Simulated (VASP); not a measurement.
# DySb (Fm-3m) in VASP: single point with PBE

Aim: the single point of DySb with PBE.

All numbers are computed with VASP 6.6.1; they aren't measurements. Logs are shortened: lines on timing, memory, paths and dates and some standing lists are left out, and cuts for length are marked.

### 1 The cell of the first run

Symmetry: Fm-3m, No. 225, cubic system. Conventional cell: a = 6.194 Å, b = 6.194 Å, c = 6.194 Å, α = 90.00°, β = 90.00°, γ = 90.00°. Dy (site symmetry m-3m) is surrounded by 6 Sb at 3.10 Å. Sb (site symmetry m-3m) has 6 Dy at 3.10 Å as nearest neighbours.

### 2 Single point, PBE, collinear spin, typed start (volume scaled by 1.02)

The input, INCAR:

```
ALGO     = Normal         # electronic algorithm
EDIFF    = 1E-6           # SCF threshold, eV
ENCUT    = 520            # plane-wave cutoff, eV
GGA      = PE             # functional
ISIF     = 2              # what is computed and relaxed
ISMEAR   = -1             # smearing method
ISPIN    = 2              # spin polarisation
LASPH    = T              # aspherical terms in the spheres
LCHARG   = F              # write CHGCAR
LMAXMIX  = 6              # l up to which the mixer works
LORBIT   = 11             # projections on sites
LREAL    = F              # projectors in reciprocal space
LWAVE    = F              # write WAVECAR
MAGMOM   = 5 0            # initial moments
NBANDS   = 24             # bands
NELM     = 150            # most SCF steps
PREC     = Accurate       # precision mode
SIGMA    = 0.05           # smearing width, eV
```

The input, KPOINTS:

```
k-points
0
Gamma
  8 8 8
```

The input, POSCAR:

```
DySb
1.0
    0.0000000000      3.0968747660      3.0968747660
    3.0968747660      0.0000000000      3.0968747660
    3.0968747660      3.0968747660      0.0000000000
Dy Sb
1 1
Direct
    0.0000000000      0.0000000000      0.0000000000
    0.5000000000      0.5000000000      0.5000000000
```

Potentials or basis: VASP PAW PBE potentials, release 64 (Dy, Sb).

Launch:

```
cat potpaw_PBE.64/Dy/POTCAR potpaw_PBE.64/Sb/POTCAR > POTCAR
mpirun -np 1 vasp_std > vasp.out
```

OUTCAR:

```text
EDIFF = 1E-6
   ENCUT = 520
   GGA = PE
   ISIF = 2
   ISMEAR = -1
   ISPIN = 2
   LASPH = T
   LORBIT = 11
   LREAL = F
   NELM = 150
   PREC = Accurate

 ion  position               nearest neighbor table
   1  0.000  0.000  0.000-   2 3.10   2 3.10   2 3.10   2 3.10   2 3.10   2 3.10
   2  0.500  0.500  0.500-   1 3.10   1 3.10   1 3.10   1 3.10   1 3.10   1 3.10

  LATTYP: Found a face centered cubic cell.
 ALAT       =     6.1937495320

  Lattice vectors:

 A1 = (   0.0000000000,   3.0968747660,   3.0968747660)
 A2 = (   3.0968747660,   0.0000000000,   3.0968747660)
 A3 = (   3.0968747660,   3.0968747660,   0.0000000000)

Analysis of symmetry for initial positions (statically):
=====================================================================
 Subroutine PRICEL returns:
 Original cell was already a primitive cell.

 Routine SETGRP: Setting up the symmetry group for a
 face centered cubic supercell.

 Subroutine GETGRP returns: Found 48 space group operations
 (whereof 48 operations were pure point group operations)
 out of a pool of 48 trial point group operations.

The static configuration has the point symmetry O_h .

Analysis of symmetry for dynamics (positions and initial velocities):
=====================================================================
 Subroutine PRICEL returns:
 Original cell was already a primitive cell.

 Routine SETGRP: Setting up the symmetry group for a
 face centered cubic supercell.

 Subroutine GETGRP returns: Found 48 space group operations
 (whereof 48 operations were pure point group operations)
 out of a pool of 48 trial point group operations.

The dynamic configuration has the point symmetry O_h .

Analysis of structural, dynamic, and magnetic symmetry:
=====================================================================
 Subroutine PRICEL returns:
 Original cell was already a primitive cell.

 Routine SETGRP: Setting up the symmetry group for a
 face centered cubic supercell.

 Subroutine GETGRP returns: Found 48 space group operations
 (whereof 48 operations were pure point group operations)
 out of a pool of 48 trial point group operations.

The overall configuration has the point symmetry O_h .

 Subroutine INISYM returns: Found 48 space group operations
 (whereof 48 operations are pure point group operations),
 and found     1 'primitive' translations

----------------------------------------------------------------------------------------

                                     Primitive cell

  volume of cell :      59.4020

  direct lattice vectors                    reciprocal lattice vectors
     0.000000000  3.096874766  3.096874766    -0.161453090  0.161453090  0.161453090
     3.096874766  0.000000000  3.096874766     0.161453090 -0.161453090  0.161453090
     3.096874766  3.096874766  0.000000000     0.161453090  0.161453090 -0.161453090

  length of vectors
     4.379642295  4.379642295  4.379642295     0.279644955  0.279644955  0.279644955

  position of ions in fractional coordinates (direct lattice)
     0.000000000  0.000000000  0.000000000
     0.500000000  0.500000000  0.500000000

  ion indices of the primitive-cell ions
   primitive index   ion index
                 1           1
                 2           2

----------------------------------------------------------------------------------------

 KPOINTS: k-points

Automatic generation of k-mesh.
 Grid dimensions read from file:
 generate k-points for:    8    8    8

 Generating k-lattice:

  Cartesian coordinates                     Fractional coordinates (reciprocal lattice)
    -0.020181636  0.020181636  0.020181636     0.125000000  0.000000000  0.000000000
     0.020181636 -0.020181636  0.020181636     0.000000000  0.125000000  0.000000000
     0.020181636  0.020181636 -0.020181636     0.000000000  0.000000000  0.125000000

  Length of vectors
     0.034955619  0.034955619  0.034955619

  Shift w.r.t. Gamma in fractional coordinates (k-lattice)
     0.000000000  0.000000000  0.000000000

 Subroutine IBZKPT returns following result:
 ===========================================

 Found     29 irreducible k-points:

 Following reciprocal coordinates:
            Coordinates               Weight
  0.000000  0.000000  0.000000      1.000000
  0.125000  0.000000  0.000000      8.000000
  0.250000  0.000000  0.000000      8.000000
  0.375000  0.000000  0.000000      8.000000
  0.500000  0.000000  0.000000      4.000000
  0.125000  0.125000  0.000000      6.000000
[... 16 lines left out ...]
  0.500000  0.250000  0.125000     48.000000
 -0.375000  0.250000  0.125000     24.000000
 [... further k-points ...]
   k-points           NKPTS =     29   k-points in BZ     NKDIM =     29   number of bands    NBANDS=     24
   number of dos      NEDOS =    301   number of ions     NIONS =      2
   total plane-waves  NPLWV =  46656
   dimension x,y,z NGX =    36 NGY =   36 NGZ =   36
   dimension x,y,z NGXF=    72 NGYF=   72 NGZF=   72
   ions per type =               1   1
   NGX,Y,Z   is equivalent  to a cutoff of  13.67, 13.67, 13.67 a.u.
   NGXF,Y,Z  is equivalent  to a cutoff of  27.33, 27.33, 27.33 a.u.
 SYSTEM =  unknown system
   PREC   = accura    normal or accurate (medium, high low for compatibility)
   ISTART =      0    job   : 0-new  1-cont  2-samecut
   ICHARG =      2    charge: 1-file 2-atom 10-const
   ISPIN  =      2    spin polarized calculation?
   LNONCOLLINEAR =      F non collinear calculations
   LSORBIT =      F    spin-orbit coupling
   LASPH  =      T    aspherical Exc in radial PAW
   ENCUT  =  520.0 eV  38.22 Ry    6.18 a.u.   8.14  8.14  8.14*2*pi/ulx,y,z
   NELM   =    150;   NELMIN=  2; NELMDL= -5     # of ELM steps
   EDIFF  = 0.1E-05   stopping-criterion for ELM
   LREAL  =      F    real-space projection
   EDIFFG = 0.1E-04   stopping-criterion for IOM
   NSW    =      0    number of steps for IOM
   IBRION =     -1    ionic relax: 0-MD 1-quasi-New 2-CG
   NFREE  =      0    steps in history (QN), initial steepest desc. (CG)
   ISIF   =      2    stress and relaxation
   ISYM   =      2    0-nonsym 1-usesym 2-fastsym
   POTIM  = 0.5000    time-step for ionic-motion
   TEBEG  =    0.0;   TEEND  =   0.0 temperature during run
   PSTRESS=    0.0 pullay stress
   NELECT =      25.0000    total number of electrons
   NUPDOWN=      -1.0000    fix difference up-down
   EMIN   =  10.00;   EMAX   =-10.00  energy-range for DOS
   EFERMI =   0.00;   METHOD = LEGACY
   ISMEAR =    -1;   SIGMA  =   0.05  broadening in eV -4-tet -1-fermi 0-gaus
   EFERMI_NEDOS =   21; number of points for ismear=-14 and -15
   IALGO  =     38    algorithm
   IMIX   =      4    mixing-type and parameters
     AMIX     =   0.40;   BMIX     =  1.00
     AMIX_MAG =   1.60;   BMIX_MAG =  1.00
  volume/ion in A,a.u.               =      29.70       200.43
  Fermi-wavevector in a.u.,A,eV,Ry     =   1.226840  2.318391 20.478617  1.505136
  Thomas-Fermi vector in A             =   2.361826
   LORBIT       =     11    0 simple, 1 ext, 2 COOP (PROOUT), +10 PAW based schemes
   GGA     = PE    functional components
   LHFCALC =     F    Hartree Fock is set to
   AEXX    =    0.0000 exact exchange contribution
   IVDW    =     0    specifies the selected vdW correction
   LEPSILON=     F    determine dielectric tensor
   LRPA    =     F    only Hartree local field effects (RPA)
 spin polarized calculation
  energy-cutoff  :      520.00
  volume of cell :       59.40
 maximum number of plane-waves:      1639
 NGX is ok and might be reduce to    36
   NGX = 17   NGY = 17   NGZ = 17

 number of electron      25.0000001 magnetization       4.7563453

 Free energy of the ion-electron system (eV)
  ---------------------------------------------------
  ext. energy  EPLUGINS =         0.00000000
  ---------------------------------------------------
  free energy    TOTEN  =       -14.17108261 eV

  energy without entropy =      -14.09650840  energy(sigma->0) =      -14.13379551

 E-fermi :   4.3050     XC(G=0):  -9.9612

 val. band max:        4.2960215883   @ k =  -0.3750   0.2500   0.1250
 cond. band min:       4.3054568087   @ k =  -0.3750   0.2500   0.0000
 fundamental gap:      0.0094352205
 Fermi energy:         4.3050406396

 spin component 1

 k-point     1 :       0.0000    0.0000    0.0000
  band No.  band energies     occupation
      1     -42.5085      1.00000
      2     -18.2578      1.00000
      3     -18.2578      1.00000
      4     -18.2578      1.00000
      5      -5.1222      1.00000
      6       0.7533      1.00000
[... 16 lines left out ...]
     23      16.7442      0.00000
     24      16.7442      0.00000
[... 598 lines left out ...]
      2     -18.3483      1.00000
      3     -18.2911      1.00000
      4     -18.2728      1.00000
      5      -3.6516      1.00000
      6       0.8107      1.00000
[... 16 lines left out ...]
     23      13.6351      0.00000
     24      13.8584      0.00000

 [... further k-points ...]

 spin component 2

 k-point     1 :       0.0000    0.0000    0.0000
  band No.  band energies     occupation
      1     -40.4083      1.00000
      2     -16.7657      1.00000
      3     -16.7657      1.00000
      4     -16.7657      1.00000
      5      -5.0778      1.00000
      6       4.2506      0.74817
[... 16 lines left out ...]
     23      17.1173      0.00000
     24      17.1173      0.00000
[... 598 lines left out ...]
      2     -16.8820      1.00000
      3     -16.8076      1.00000
      4     -16.7845      1.00000
      5      -3.5996      1.00000
      6       1.2595      1.00000
[... 16 lines left out ...]
     23      13.8960      0.00000
     24      14.1429      0.00000

 [... further k-points ...]

------------------------ aborting loop because EDIFF is reached ----------------------------------------

  FORCE on cell =-STRESS in cart. coord.  units (eV):
  Direction    XX          YY          ZZ          XY          YZ          ZX
  --------------------------------------------------------------------------------------
  -------------------------------------------------------------------------------------
  Total        0.6878600      0.6878600      0.6878600     -0.0000000      0.0000000      0.0000000
  in kB       18.5528105     18.5528105     18.5528105     -0.0000000      0.0000000      0.0000000
  external PRESSURE =      18.5528105 kB  Pullay stress =       0.0000000 kB

 VOLUME and BASIS-vectors are now :
 -----------------------------------------------------------------------------
  energy-cutoff  :      520.00
  volume of cell :       59.40
      direct lattice vectors                 reciprocal lattice vectors
     0.000000000  3.096874766  3.096874766    -0.161453090  0.161453090  0.161453090
     3.096874766  0.000000000  3.096874766     0.161453090 -0.161453090  0.161453090
     3.096874766  3.096874766  0.000000000     0.161453090  0.161453090 -0.161453090

 POSITION                                       TOTAL-FORCE (eV/Angst)
 -----------------------------------------------------------------------------------
      0.00000      0.00000      0.00000        -0.000000      0.000000      0.000000
      3.09687      3.09687      3.09687         0.000000     -0.000000     -0.000000
 -----------------------------------------------------------------------------------
    total drift:                               -0.000000     -0.000000      0.000000

  FREE ENERGIE OF THE ION-ELECTRON SYSTEM (eV)
  ---------------------------------------------------
  free  energy   TOTEN  =       -14.1710826145 eV

  energy  without entropy=      -14.0965083995  energy(sigma->0) =      -14.13379551

 total charge

# of ion       s       p       d       f       tot
--------------------------------------------------
    1        2.087   5.847   0.523   9.233  17.690
    2        1.123   1.432   0.012   0.000   2.568
--------------------------------------------------
tot          3.210   7.280   0.536   9.233  20.259

 magnetization (x)

# of ion       s       p       d       f       tot
--------------------------------------------------
    1        0.005  -0.058   0.046   4.648   4.640
    2       -0.003  -0.008   0.001   0.000  -0.011
--------------------------------------------------
tot          0.001  -0.067   0.047   4.648   4.630
```

Run time: 3.6 min. Hardware: 1 thread of AMD EPYC 9R14 (Zen 4), shared host; peak memory 0.26 GiB.

What came out:

```yaml
Free_energy: -14.1711 eV
Pressure: 1.9 GPa
Band_gap_on_the_k_mesh: none (metal or under the smearing width)
Net_moment: 4.76 μB per cell
Site_moments: Dy +4.64; Sb -0.01 μB
Valence_electrons_inside_the_program's_atomic_spheres: Dy 17.69; Sb 2.57
```

Caveat: the magnetic or orbital state may not be the lowest; spin-orbit coupling is left out, which moves the levels of the heavy elements; without U or exact exchange the f levels are misplaced, which can shift volumes.
